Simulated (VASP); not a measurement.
# BeNi3 (I4/mmm) in VASP: single point with r2SCAN

Aim: the single point of BeNi3 with r2SCAN.

Program: VASP 6.6.1. These are calculated values, not measurements. Logs are shortened: lines on timing, memory, paths and dates and some standing lists are left out, and cuts for length are marked.

## (1) The cell of the first run

Symmetry: I4/mmm, No. 139, tetragonal system. The conventional cell has a = 3.461 Å, b = 3.461 Å, c = 6.704 Å, α = 90.00°, β = 90.00°, γ = 90.00°. Within 3.2 Å of Be (site symmetry 4/mmm) lie 12 Ni at 2.41 to 2.45 Å. Ni (site symmetry -4m2) has 4 Be at 2.41 Å and 8 Ni at 2.41 to 2.45 Å within 3.2 Å. Ni (site symmetry 4/mmm) has 8 Ni at 2.41 Å and 4 Be at 2.45 Å within 3.2 Å.

## (2) Single point, r2SCAN, collinear spin, ferromagnetic start

POSCAR

```
BeNi3
1.0
   -1.7304190000      1.7304190000      3.3519150000
    1.7304190000     -1.7304190000      3.3519150000
    1.7304190000      1.7304190000     -3.3519150000
Be Ni
1 3
Direct
    0.0000000000      0.0000000000      0.0000000000
    0.7500000000      0.2500000000      0.5000000000
    0.2500000000      0.7500000000      0.5000000000
    0.5000000000      0.5000000000      0.0000000000
```

INCAR.step1

```
SYSTEM = BeNi3
ALGO = Normal ; EDIFF = 1E-4
ENCUT = 520 ; GGA = PE
ISMEAR = 1 ; ISPIN = 2
LASPH = .TRUE. ; LCHARG = .FALSE.
LMAXMIX = 4 ; LREAL = .FALSE.
LWAVE = .TRUE. ; MAGMOM = 0 1.5 1.5 1.5
NBANDS = 28 ; NELM = 150
PREC = Accurate ; SIGMA = 0.15
```

INCAR.step2

```
SYSTEM = BeNi3
ALGO = Normal ; EDIFF = 1E-6
ENCUT = 520 ; ISIF = 2
ISMEAR = 1 ; ISPIN = 2
ISTART = 1 ; LASPH = .TRUE.
LCHARG = .FALSE. ; LMAXMIX = 4
LMIXTAU = .TRUE. ; LORBIT = 11
LREAL = .FALSE. ; LWAVE = .FALSE.
MAGMOM = 0 1.5 1.5 1.5 ; METAGGA = R2SCAN
NBANDS = 28 ; NELM = 150
PREC = Accurate ; SIGMA = 0.15
```

KPOINTS

```
k-points
0
G
  9 9 9
  0 0 0
```

Potentials or basis: VASP PAW PBE potentials, release 64 (Be, Ni).

Run with:

```console
> cat potpaw_PBE.64/Be/POTCAR potpaw_PBE.64/Ni/POTCAR > POTCAR
> cp INCAR.step1 INCAR
> mpirun -np 1 vasp_std > vasp.out
> cp INCAR.step2 INCAR
> mpirun -np 1 vasp_std > vasp.out
```

OUTCAR:

```text
SYSTEM = BeNi3
   EDIFF = 1E-6
   ENCUT = 520
   ISIF = 2
   ISMEAR = 1
   ISPIN = 2
   ISTART = 1
   LASPH = .TRUE.
   LORBIT = 11
   LREAL = .FALSE.
   METAGGA = R2SCAN
   NELM = 150
   PREC = Accurate

 ion  position               nearest neighbor table
   1  0.000  0.000  0.000-   2 2.41   3 2.41   2 2.41   3 2.41   2 2.41   3 2.41   2 2.41   3 2.41
                             4 2.45   4 2.45   4 2.45   4 2.45
   2  0.750  0.250  0.500-   4 2.41   1 2.41   1 2.41   4 2.41   1 2.41   4 2.41   4 2.41   1 2.41
                             3 2.45   3 2.45   3 2.45   3 2.45
   3  0.250  0.750  0.500-   1 2.41   4 2.41   1 2.41   4 2.41   1 2.41   4 2.41   1 2.41   4 2.41
                             2 2.45   2 2.45   2 2.45   2 2.45
   4  0.500  0.500  0.000-   3 2.41   2 2.41   2 2.41   3 2.41   2 2.41   3 2.41   3 2.41   2 2.41
                             1 2.45   1 2.45   1 2.45   1 2.45

  LATTYP: Found a body centered tetragonal cell.
 ALAT       =     3.4608380000
 C/A-ratio  =     1.9370539736

  Lattice vectors:

 A1 = (  -1.7304190000,   1.7304190000,   3.3519150000)
 A2 = (   1.7304190000,  -1.7304190000,   3.3519150000)
 A3 = (   1.7304190000,   1.7304190000,  -3.3519150000)

Analysis of symmetry for initial positions (statically):
=====================================================================
 Subroutine PRICEL returns:
 Original cell was already a primitive cell.

 Routine SETGRP: Setting up the symmetry group for a
 body centered tetragonal supercell.

 Subroutine GETGRP returns: Found 16 space group operations
 (whereof 16 operations were pure point group operations)
 out of a pool of 16 trial point group operations.

The static configuration has the point symmetry D_4h.

Analysis of symmetry for dynamics (positions and initial velocities):
=====================================================================
 Subroutine PRICEL returns:
 Original cell was already a primitive cell.

 Routine SETGRP: Setting up the symmetry group for a
 body centered tetragonal supercell.

 Subroutine GETGRP returns: Found 16 space group operations
 (whereof 16 operations were pure point group operations)
 out of a pool of 16 trial point group operations.

The dynamic configuration has the point symmetry D_4h.

Analysis of structural, dynamic, and magnetic symmetry:
=====================================================================
 Subroutine PRICEL returns:
[... 133 lines left out ...]
     AMIX_MAG =   1.60;   BMIX_MAG =  1.00
  volume/ion in A,a.u.               =      10.04        67.73
  Fermi-wavevector in a.u.,A,eV,Ry     =   1.517888  2.868392 31.347593  2.303983
  Thomas-Fermi vector in A             =   2.627083
   LORBIT       =     11    0 simple, 1 ext, 2 COOP (PROOUT), +10 PAW based schemes
   METAGGA = R2SCAN    functional components
   LHFCALC =     F    Hartree Fock is set to
   AEXX    =    0.0000 exact exchange contribution
   IVDW    =     0    specifies the selected vdW correction
   LEPSILON=     F    determine dielectric tensor
   LRPA    =     F    only Hartree local field effects (RPA)
 spin polarized calculation
 Methfessel and Paxton  Order N= 1 SIGMA  =   0.15
  energy-cutoff  :      520.00
  volume of cell :       40.15
 maximum number of plane-waves:      1097
   NGX = 15   NGY = 15   NGZ = 15

 number of electron      32.0000005 magnetization       1.4733264

 Free energy of the ion-electron system (eV)
  ---------------------------------------------------
  ext. energy  EPLUGINS =         0.00000000
  ---------------------------------------------------
  free energy    TOTEN  =       -40.75509363 eV

  energy without entropy =      -40.75430155  energy(sigma->0) =      -40.75482960

 E-fermi :   8.8918     XC(G=0): -13.8676

 val. band max:        8.8754046923   @ k =  -0.3333   0.3333   0.2222
 cond. band min:       8.8972632384   @ k =  -0.3333   0.4444   0.1111
 fundamental gap:      0.0218585461
 Fermi energy:         8.8917659023

 spin component 1

 k-point     1 :       0.0000    0.0000    0.0000
  band No.  band energies     occupation
      1      -1.0945      1.00000
      2       4.3124      1.00000
      3       4.5113      1.00000
      4       4.7734      1.00000
      5       5.2463      1.00000
      6       5.2464      1.00000
[... 733 lines left out ...]
     27      28.2507      0.00000
     28      31.5160      0.00000

 [... further k-points ...]

 spin component 2

 k-point     1 :       0.0000    0.0000    0.0000
  band No.  band energies     occupation
      1      -1.2572      1.00000
      2       4.6059      1.00000
      3       4.7770      1.00000
      4       5.5133      1.00000
      5       5.7004      1.00000
      6       5.7004      1.00000
[... 733 lines left out ...]
     27      28.2890      0.00000
     28      31.6422      0.00000

 [... further k-points ...]
[... 5 lines left out ...]
  --------------------------------------------------------------------------------------
  -------------------------------------------------------------------------------------
  Total       -0.9688943     -0.9688943     -1.1151405      0.0000000      0.0000000      0.0000000
  in kB      -38.6661961    -38.6661961    -44.5025224      0.0000000      0.0000000      0.0000000
  external PRESSURE =     -40.6116382 kB  Pullay stress =       0.0000000 kB

 VOLUME and BASIS-vectors are now :
 -----------------------------------------------------------------------------
  energy-cutoff  :      520.00
  volume of cell :       40.15
      direct lattice vectors                 reciprocal lattice vectors
    -1.730419000  1.730419000  3.351915000     0.000000000  0.288947359  0.149168460
     1.730419000 -1.730419000  3.351915000     0.288947359  0.000000000  0.149168460
     1.730419000  1.730419000 -3.351915000     0.288947359  0.288947359  0.000000000

 POSITION                                       TOTAL-FORCE (eV/Angst)
 -----------------------------------------------------------------------------------
      0.00000      0.00000      0.00000         0.000000      0.000000      0.000000
     -0.00000      1.73042      1.67596        -0.000000      0.000000     -0.000000
      1.73042     -0.00000      1.67596        -0.000000     -0.000000      0.000000
      0.00000      0.00000      3.35191         0.000000      0.000000      0.000000
 -----------------------------------------------------------------------------------
    total drift:                               -0.000000     -0.000000      0.000000

  FREE ENERGIE OF THE ION-ELECTRON SYSTEM (eV)
  ---------------------------------------------------
  free  energy   TOTEN  =       -40.7550936283 eV

  energy  without entropy=      -40.7543015486  energy(sigma->0) =      -40.75482960

 total charge

# of ion       s       p       d       tot
------------------------------------------
    1        0.411   0.576   0.000   0.987
    2        0.524   0.559   8.374   9.458
    3        0.524   0.559   8.374   9.458
    4        0.537   0.560   8.344   9.441
--------------------------------------------------
tot          1.997   2.254  25.091  29.342

 magnetization (x)

# of ion       s       p       d       tot
------------------------------------------
    1       -0.008  -0.028   0.000  -0.035
    2       -0.007  -0.023   0.484   0.455
    3       -0.007  -0.023   0.484   0.455
    4       -0.000  -0.024   0.678   0.653
--------------------------------------------------
tot         -0.021  -0.098   1.646   1.527
```

Wall time 6.5 min (1 thread of Intel Xeon Platinum 8488C (Sapphire Rapids), shared host); peak memory 0.3 GiB.

What came out:

| Quantity | Value |
| --- | --- |
| Free energy | -40.7551 eV |
| Pressure | -4.1 GPa |
| Net moment | 1.47 μB per cell |
| Site moments | Be -0.04; Ni +0.46, +0.65 (each value once) μB |
| Valence electrons inside the program's atomic spheres | Be 0.99; Ni 9.46, 9.44 (each value once) |

Levels at points of the mesh, in eV from the Fermi level:
Spin up:
```
           k point  band 14  band 15  band 16  band 17  band 18  band 19  band 20  band 21
(0.00, 0.00, 0.00)    -1.22    -0.95    -0.57     1.81     5.74     5.74     7.36     7.36
```
Spin down:
```
           k point  band 11  band 12  band 13  band 14  band 15  band 16  band 17  band 18  band 19  band 20
(0.00, 0.00, 0.00)    -0.96    -0.82    -0.49    -0.36    -0.36     0.56     1.68     5.84     5.84     7.52
```

Caveat: the cell stands under tension; the PAW data sets were made with another functional, which shifts forces and pressure a little.
